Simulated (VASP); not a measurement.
# MgO (P-6m2) in VASP: further runs

One crystal, MgO, is run at these levels: r2SCAN; tasks: single point, relaxation of cell and atoms.

Everything below comes from runs of VASP 6.6.1. Logs are shortened: lines on timing, memory, paths and dates and some standing lists are left out, and cuts for length are marked.

### Step 1. Starting point

It takes space group P-6m2 (No. 187, hexagonal). The conventional cell has a = 2.962 Å, b = 2.962 Å, c = 2.656 Å, α = 90.00°, β = 90.00°, γ = 120.00°. Around Mg (site symmetry -6m2) lie 6 O at 2.17 Å. O (site symmetry -6m2) is surrounded by 6 Mg at 2.17 Å.

Measurements of this composition are mostly on another form, of space group No. 225.

### Step 2. Single point, r2SCAN

POSCAR

```
MgO
1.0
    2.9619793196     -0.0000002910      0.0000000000
   -1.4809894078      2.5651494817      0.0000000000
    0.0000000000      0.0000000000      2.6564018936
Mg O
1 1
Direct
    0.0000000000      0.0000000000      0.0000000000
    0.3333333333      0.6666666667      0.5000000000
```

INCAR.step1

```
PREC = Accurate ; ENCUT = 520
ISMEAR = 0 ; SIGMA = 0.01
LREAL = False ; LASPH = True
NELM = 100 ; NBANDS = 11
GGA = PE ; ALGO = Normal
EDIFF = 1E-4 ; LWAVE = True
LCHARG = False
```

INCAR.step2

```
PREC = Accurate ; ENCUT = 520
EDIFF = 1E-6 ; ISMEAR = 0
SIGMA = 0.01 ; LREAL = False
LASPH = True ; NELM = 100
ALGO = Normal ; ISIF = 2
LWAVE = False ; LCHARG = False
METAGGA = R2SCAN ; LMIXTAU = True
NBANDS = 11 ; ISTART = 1
```

KPOINTS

```
regular mesh
0
Gamma
  9 9 8
```

Potentials or basis: VASP PAW PBE potentials, release 64 (Mg, O).

The run is started by

```sh
$ cat potpaw_PBE.64/Mg/POTCAR potpaw_PBE.64/O/POTCAR > POTCAR
$ cp INCAR.step1 INCAR
$ mpirun -np 1 vasp_std > vasp.out
$ cp INCAR.step2 INCAR
$ mpirun -np 1 vasp_std > vasp.out
```

OUTCAR:

```text
PREC = Accurate
   ENCUT = 520
   EDIFF = 1E-6
   ISMEAR = 0
   LREAL = False
   LASPH = True
   NELM = 100
   ISIF = 2
   METAGGA = R2SCAN
   ISTART = 1

 ion  position               nearest neighbor table
   1  0.000  0.000  0.000-   2 2.17   2 2.17   2 2.17   2 2.17   2 2.17   2 2.17
   2  0.333  0.667  0.500-   1 2.17   1 2.17   1 2.17   1 2.17   1 2.17   1 2.17

  LATTYP: Found a hexagonal cell.
 ALAT       =     2.9619793196
 C/A-ratio  =     0.8968333695

  Lattice vectors:

 A1 = (   2.9619793196,  -0.0000002910,   0.0000000000)
 A2 = (  -1.4809894078,   2.5651494817,   0.0000000000)
 A3 = (   0.0000000000,   0.0000000000,   2.6564018936)

Analysis of symmetry for initial positions (statically):
=====================================================================
 Subroutine PRICEL returns:
 Original cell was already a primitive cell.

 Routine SETGRP: Setting up the symmetry group for a
 hexagonal supercell.

 Subroutine GETGRP returns: Found 12 space group operations
 (whereof 12 operations were pure point group operations)
 out of a pool of 24 trial point group operations.

The static configuration has the point symmetry D_3h.

Analysis of symmetry for dynamics (positions and initial velocities):
=====================================================================
 Subroutine PRICEL returns:
 Original cell was already a primitive cell.

 Routine SETGRP: Setting up the symmetry group for a
 hexagonal supercell.

 Subroutine GETGRP returns: Found 12 space group operations
 (whereof 12 operations were pure point group operations)
 out of a pool of 24 trial point group operations.

The dynamic configuration has the point symmetry D_3h.

 Subroutine INISYM returns: Found 12 space group operations
 (whereof 12 operations are pure point group operations),
 and found     1 'primitive' translations

----------------------------------------------------------------------------------------

                                     Primitive cell

  volume of cell :      20.1831

  direct lattice vectors                    reciprocal lattice vectors
     2.961979320 -0.000000291  0.000000000     0.337612099  0.194920392  0.000000000
    -1.480989408  2.565149482  0.000000000     0.000000038  0.389840851  0.000000000
     0.000000000  0.000000000  2.656401894     0.000000000  0.000000000  0.376449062

  length of vectors
     2.961979320  2.961979320  2.656401894     0.389840851  0.389840851  0.376449062

  position of ions in fractional coordinates (direct lattice)
     0.000000000  0.000000000  0.000000000
     0.333333333  0.666666667  0.500000000

  ion indices of the primitive-cell ions
   primitive index   ion index
                 1           1
                 2           2

----------------------------------------------------------------------------------------

 KPOINTS: regular mesh

Automatic generation of k-mesh.
 Grid dimensions read from file:
 generate k-points for:    9    9    8

 Generating k-lattice:

  Cartesian coordinates                     Fractional coordinates (reciprocal lattice)
     0.037512455  0.021657821  0.000000000     0.111111111  0.000000000  0.000000000
     0.000000004  0.043315650  0.000000000     0.000000000  0.111111111  0.000000000
     0.000000000  0.000000000  0.047056133     0.000000000  0.000000000  0.125000000

  Length of vectors
     0.043315650  0.043315650  0.047056133

  Shift w.r.t. Gamma in fractional coordinates (k-lattice)
     0.000000000  0.000000000  0.000000000

 Subroutine IBZKPT returns following result:
 ===========================================

 Found     60 irreducible k-points:

 Following reciprocal coordinates:
            Coordinates               Weight
  0.000000  0.000000  0.000000      1.000000
  0.111111 -0.000000  0.000000      6.000000
  0.222222 -0.000000  0.000000      6.000000
  0.333333  0.000000  0.000000      6.000000
  0.444444 -0.000000  0.000000      6.000000
  0.111111  0.111111  0.000000      6.000000
[... 16 lines left out ...]
  0.333333  0.222222  0.125000     24.000000
  0.333333  0.333333  0.125000      4.000000
 [... further k-points ...]
   k-points           NKPTS =     60   k-points in BZ     NKDIM =     60   number of bands    NBANDS=     11
   number of dos      NEDOS =    301   number of ions     NIONS =      2
   total plane-waves  NPLWV =  11520
   dimension x,y,z NGX =    24 NGY =   24 NGZ =   20
   dimension x,y,z NGXF=    48 NGYF=   48 NGZF=   40
   ions per type =               1   1
   NGX,Y,Z   is equivalent  to a cutoff of  13.47, 13.47, 12.52 a.u.
   NGXF,Y,Z  is equivalent  to a cutoff of  26.94, 26.94, 25.03 a.u.
 SYSTEM =  unknown system
   PREC   = accura    normal or accurate (medium, high low for compatibility)
   ISTART =      1    job   : 0-new  1-cont  2-samecut
   ICHARG =      0    charge: 1-file 2-atom 10-const
   ISPIN  =      1    spin polarized calculation?
   LNONCOLLINEAR =      F non collinear calculations
   LSORBIT =      F    spin-orbit coupling
   LASPH  =      T    aspherical Exc in radial PAW
   ENCUT  =  520.0 eV  38.22 Ry    6.18 a.u.   5.51  5.51  4.94*2*pi/ulx,y,z
   NELM   =    100;   NELMIN=  2; NELMDL=  0     # of ELM steps
   EDIFF  = 0.1E-05   stopping-criterion for ELM
   LREAL  =      F    real-space projection
   EDIFFG = 0.1E-04   stopping-criterion for IOM
   NSW    =      0    number of steps for IOM
   IBRION =     -1    ionic relax: 0-MD 1-quasi-New 2-CG
   NFREE  =      0    steps in history (QN), initial steepest desc. (CG)
   ISIF   =      2    stress and relaxation
   ISYM   =      2    0-nonsym 1-usesym 2-fastsym
   POTIM  = 0.5000    time-step for ionic-motion
   TEBEG  =    0.0;   TEEND  =   0.0 temperature during run
   PSTRESS=    0.0 pullay stress
   NELECT =       8.0000    total number of electrons
   NUPDOWN=      -1.0000    fix difference up-down
   EMIN   =  10.00;   EMAX   =-10.00  energy-range for DOS
   EFERMI =   0.00;   METHOD = LEGACY
   ISMEAR =     0;   SIGMA  =   0.01  broadening in eV -4-tet -1-fermi 0-gaus
   EFERMI_NEDOS =   21; number of points for ismear=-14 and -15
   IALGO  =     38    algorithm
   IMIX   =      4    mixing-type and parameters
     AMIX     =   0.40;   BMIX     =  1.00
     AMIX_MAG =   1.60;   BMIX_MAG =  1.00
  volume/ion in A,a.u.               =      10.09        68.10
  Fermi-wavevector in a.u.,A,eV,Ry     =   1.202565  2.272519 19.676247  1.446163
  Thomas-Fermi vector in A             =   2.338343
   LORBIT       =      0    0 simple, 1 ext, 2 COOP (PROOUT), +10 PAW based schemes
   METAGGA = R2SCAN    functional components
   LHFCALC =     F    Hartree Fock is set to
   AEXX    =    0.0000 exact exchange contribution
   IVDW    =     0    specifies the selected vdW correction
   LEPSILON=     F    determine dielectric tensor
   LRPA    =     F    only Hartree local field effects (RPA)
 non-spin polarized calculation
 Gauss-broadening in eV      SIGMA  =   0.01
  energy-cutoff  :      520.00
  volume of cell :       20.18
 maximum number of plane-waves:       573
 NGX is ok and might be reduce to    24
   NGX = 11   NGY = 11   NGZ =  9

 number of electron       7.9999999 magnetization

 Free energy of the ion-electron system (eV)
  ---------------------------------------------------
  ext. energy  EPLUGINS =         0.00000000
  ---------------------------------------------------
  free energy    TOTEN  =       -15.38662399 eV

  energy without entropy =      -15.38662399  energy(sigma->0) =      -15.38662399

 E-fermi :   3.1348     XC(G=0): -11.1749

 val. band max:        3.0123973280   @ k =   0.3333   0.3333   0.0000
 cond. band min:       6.6112407347   @ k =   0.0000   0.0000   0.0000
 fundamental gap:      3.5988434067
 Fermi energy:         3.1347620869

 k-point     1 :       0.0000    0.0000    0.0000
  band No.  band energies     occupation
      1     -15.4773      2.00000
      2       2.1821      2.00000
      3       2.1821      2.00000
      4       2.6354      2.00000
      5       6.6112      0.00000
      6      15.8431      0.00000
      7      19.1511      0.00000
      8      19.1511      0.00000
      9      23.7722      0.00000
     10      25.3303      0.00000
     11      26.7653      0.00000

 k-point     2 :       0.1111   -0.0000    0.0000
  band No.  band energies     occupation
      1     -15.3763      2.00000
      2       1.4390      2.00000
      3       2.0911      2.00000
      4       2.6723      2.00000
      5       7.3440      0.00000
      6      15.7339      0.00000
      7      18.2434      0.00000
      8      19.4944      0.00000
      9      25.0303      0.00000
     10      25.0945      0.00000
     11      26.9488      0.00000

 k-point     3 :       0.2222   -0.0000    0.0000
  band No.  band energies     occupation
      1     -15.1088      2.00000
      2       0.0534      2.00000
      3       1.8706      2.00000
      4       2.7679      2.00000
      5       8.6860      0.00000
      6      14.9184      0.00000
      7      17.8579      0.00000
      8      20.3361      0.00000
      9      24.4654      0.00000
     10      24.9831      0.00000
     11      27.6367      0.00000

 k-point     4 :       0.3333    0.0000    0.0000
  band No.  band energies     occupation
      1     -14.7803      2.00000
      2      -1.1830      2.00000
      3       1.6349      2.00000
      4       2.8806      2.00000
      5       9.7609      0.00000
      6      14.2079      0.00000
      7      17.7801      0.00000
      8      21.2002      0.00000
      9      23.7154      0.00000
     10      25.1024      0.00000
     11      29.1778      0.00000
[... 239 lines left out ...]
 k-point    22 :       0.2222    0.2222    0.1250
  band No.  band energies     occupation
      1     -14.5223      2.00000
      2      -1.0288      2.00000
      3       0.8411      2.00000
      4       2.2191      2.00000
      5      10.9897      0.00000
      6      14.3382      0.00000
      7      17.9522      0.00000
      8      19.9548      0.00000
      9      22.8788      0.00000
     10      24.5547      0.00000
     11      28.9109      0.00000

 k-point    23 :       0.3333    0.2222    0.1250
  band No.  band energies     occupation
      1     -14.3504      2.00000
      2      -1.2519      2.00000
      3       0.2776      2.00000
      4       2.3209      2.00000
      5      11.5593      0.00000
      6      14.5711      0.00000
      7      17.1113      0.00000
      8      20.7841      0.00000
      9      22.0041      0.00000
     10      25.3257      0.00000
     11      28.7592      0.00000

 k-point    24 :       0.3333    0.3333    0.1250
  band No.  band energies     occupation
      1     -14.2912      2.00000
      2      -0.6667      2.00000
      3      -0.6602      2.00000
      4       2.3567      2.00000
      5      11.9232      0.00000
      6      15.1142      0.00000
      7      16.3461      0.00000
      8      21.2104      0.00000
      9      21.7694      0.00000
     10      25.2795      0.00000
     11      28.4557      0.00000

 [... further k-points ...]
[... 5 lines left out ...]
  --------------------------------------------------------------------------------------
  -------------------------------------------------------------------------------------
  Total       -1.1954031     -1.1954031     -0.1861861      0.0000000      0.0000000      0.0000000
  in kB      -94.8935120    -94.8935120    -14.7798294      0.0000000      0.0000000      0.0000000
  external PRESSURE =     -68.1889511 kB  Pullay stress =       0.0000000 kB

 VOLUME and BASIS-vectors are now :
 -----------------------------------------------------------------------------
  energy-cutoff  :      520.00
  volume of cell :       20.18
      direct lattice vectors                 reciprocal lattice vectors
     2.961979320 -0.000000291  0.000000000     0.337612099  0.194920392  0.000000000
    -1.480989408  2.565149482  0.000000000     0.000000038  0.389840851  0.000000000
     0.000000000  0.000000000  2.656401894     0.000000000  0.000000000  0.376449062

 POSITION                                       TOTAL-FORCE (eV/Angst)
 -----------------------------------------------------------------------------------
      0.00000      0.00000      0.00000         0.000000      0.000000      0.000000
      0.00000      1.71010      1.32820        -0.000000     -0.000000      0.000000
 -----------------------------------------------------------------------------------
    total drift:                                0.000000     -0.000000     -0.000000

  FREE ENERGIE OF THE ION-ELECTRON SYSTEM (eV)
  ---------------------------------------------------
  free  energy   TOTEN  =       -15.3866239908 eV

  energy  without entropy=      -15.3866239908  energy(sigma->0) =      -15.38662399
```

It took 33 s on 1 thread of Intel Xeon Platinum 8488C (Sapphire Rapids), shared host; peak memory 0.14 GiB.

What came out:

| Quantity | Value |
| --- | --- |
| Free energy | -15.3866 eV |
| Pressure | -6.8 GPa |
| Band gap on the k mesh | 3.60 eV, indirect (least direct gap 3.98 eV) |

Stress tensor (GPa, compression positive):
```
-9.49  0.00  0.00
 0.00 -9.49  0.00
 0.00  0.00 -1.48
```

Levels at points of the mesh, in eV from the valence-band top:
```
           k point  band 2  band 3  band 4  band 5  band 6  band 7
(0.00, 0.00, 0.00)   -0.83   -0.83   -0.38    3.60   12.83   16.14
(0.00, 0.00, 0.50)   -5.39   -0.27   -0.27    8.88    9.83   18.35
```

Caveat: the PAW data sets were made with another functional, which shifts forces and pressure a little; an odd mesh through Γ misses points on the zone boundary, where band edges often lie.

### Step 3. Relaxation of cell and atoms, r2SCAN

This run uses another cell than the first one, of 10.02 Å³/atom, 0.993 times its volume.

POSCAR

```
MgO
1.0
    2.9380210000      0.0000000000      0.0000000000
   -1.4690100000      2.5444010000      0.0000000000
    0.0000000000      0.0000000000      2.6796800000
Mg O
1 1
Direct
    0.0000000000      0.0000000000      0.0000000000
    0.3333330000      0.6666670000      0.5000000000
```

INCAR.step1

```
PREC = Accurate ; ENCUT = 600
ISMEAR = 0 ; SIGMA = 0.02
LREAL = F ; LASPH = T
NELM = 80 ; GGA = PE
ALGO = Normal ; EDIFF = 1E-4
LWAVE = T ; LCHARG = F
```

INCAR.step2

```
PREC = Accurate ; ENCUT = 600
EDIFF = 1E-6 ; ISMEAR = 0
SIGMA = 0.02 ; LREAL = F
LASPH = T ; NELM = 80
ALGO = Normal ; ISIF = 3
LWAVE = F ; LCHARG = F
METAGGA = R2SCAN ; LMIXTAU = T
IBRION = 2 ; NSW = 100
EDIFFG = -0.005 ; ISTART = 1
```

KPOINTS is that of step 2.

Potentials or basis: VASP PAW PBE potentials, release 64 (Mg, O).

The run is started by

```sh
$ cat potpaw_PBE.64/Mg/POTCAR potpaw_PBE.64/O/POTCAR > POTCAR
$ cp INCAR.step1 INCAR
$ mpirun -np 1 vasp_std > vasp.out
$ cp INCAR.step2 INCAR
$ mpirun -np 1 vasp_std > vasp.out
```

Run time: 1.9 min. Hardware: 1 thread of Intel Xeon Platinum 8488C (Sapphire Rapids), shared host; peak memory 0.15 GiB.

The run converged. Its results:

| Property | Result |
| --- | --- |
| Free energy | -15.4188 eV |
| Relaxed volume | 9.58 Å³/atom |
| Relaxed cell | a = 2.894 Å, b = 2.894 Å, c = 2.642 Å, α = 90.00°, β = 90.00°, γ = 120.00° |
| Space group after relaxing (to 0.05 Å) | P-6m2 (No. 187) |
| Energy gained by relaxing | 9.1 meV/atom |
| Ionic steps | 5 |
| Pressure after relaxing | 0.0 GPa |
| Band gap on the k mesh | 4.12 eV, indirect (least direct gap 4.54 eV) |

Step by step:
| step | energy change (eV) | largest force (eV/Å) | pressure (GPa) | volume (Å³) |
| --- | --- | --- | --- | --- |
| 1 | 0.0000 | 0.0000 | -6.42 | 20.03 |
| 2 | -0.0158 | 0.0000 | 2.39 | 18.89 |
| 3 | -0.0180 | 0.0000 | -0.06 | 19.17 |
| 4 | -0.0182 | 0.0000 | 0.07 | 19.14 |
| 5 | -0.0183 | 0.0000 | 0.02 | 19.15 |

Final structure:
```
Mg O
1.0
     2.89353    0.00000    0.00000
    -1.44676    2.50587    0.00000
     0.00000    0.00000    2.64160
Mg O
1 1
Direct
  0.00000 0.00000 0.00000
  0.33333 0.66667 0.50000
```

Levels at points of the mesh, in eV from the valence-band top:
```tsv
k point	band 2	band 3	band 4	band 5	band 6	band 7
(0.00, 0.00, 0.00)	-0.65	-0.65	-0.42	4.12	13.05	16.99
(0.00, 0.00, 0.50)	-5.57	-0.10	-0.10	9.61	10.30	18.94
```

Caveat: the PAW data sets were made with another functional, which shifts forces and pressure a little; an odd mesh through Γ misses points on the zone boundary, where band edges often lie. r2SCAN opens gaps a little over a GGA but as a rule still falls short of measured ones.
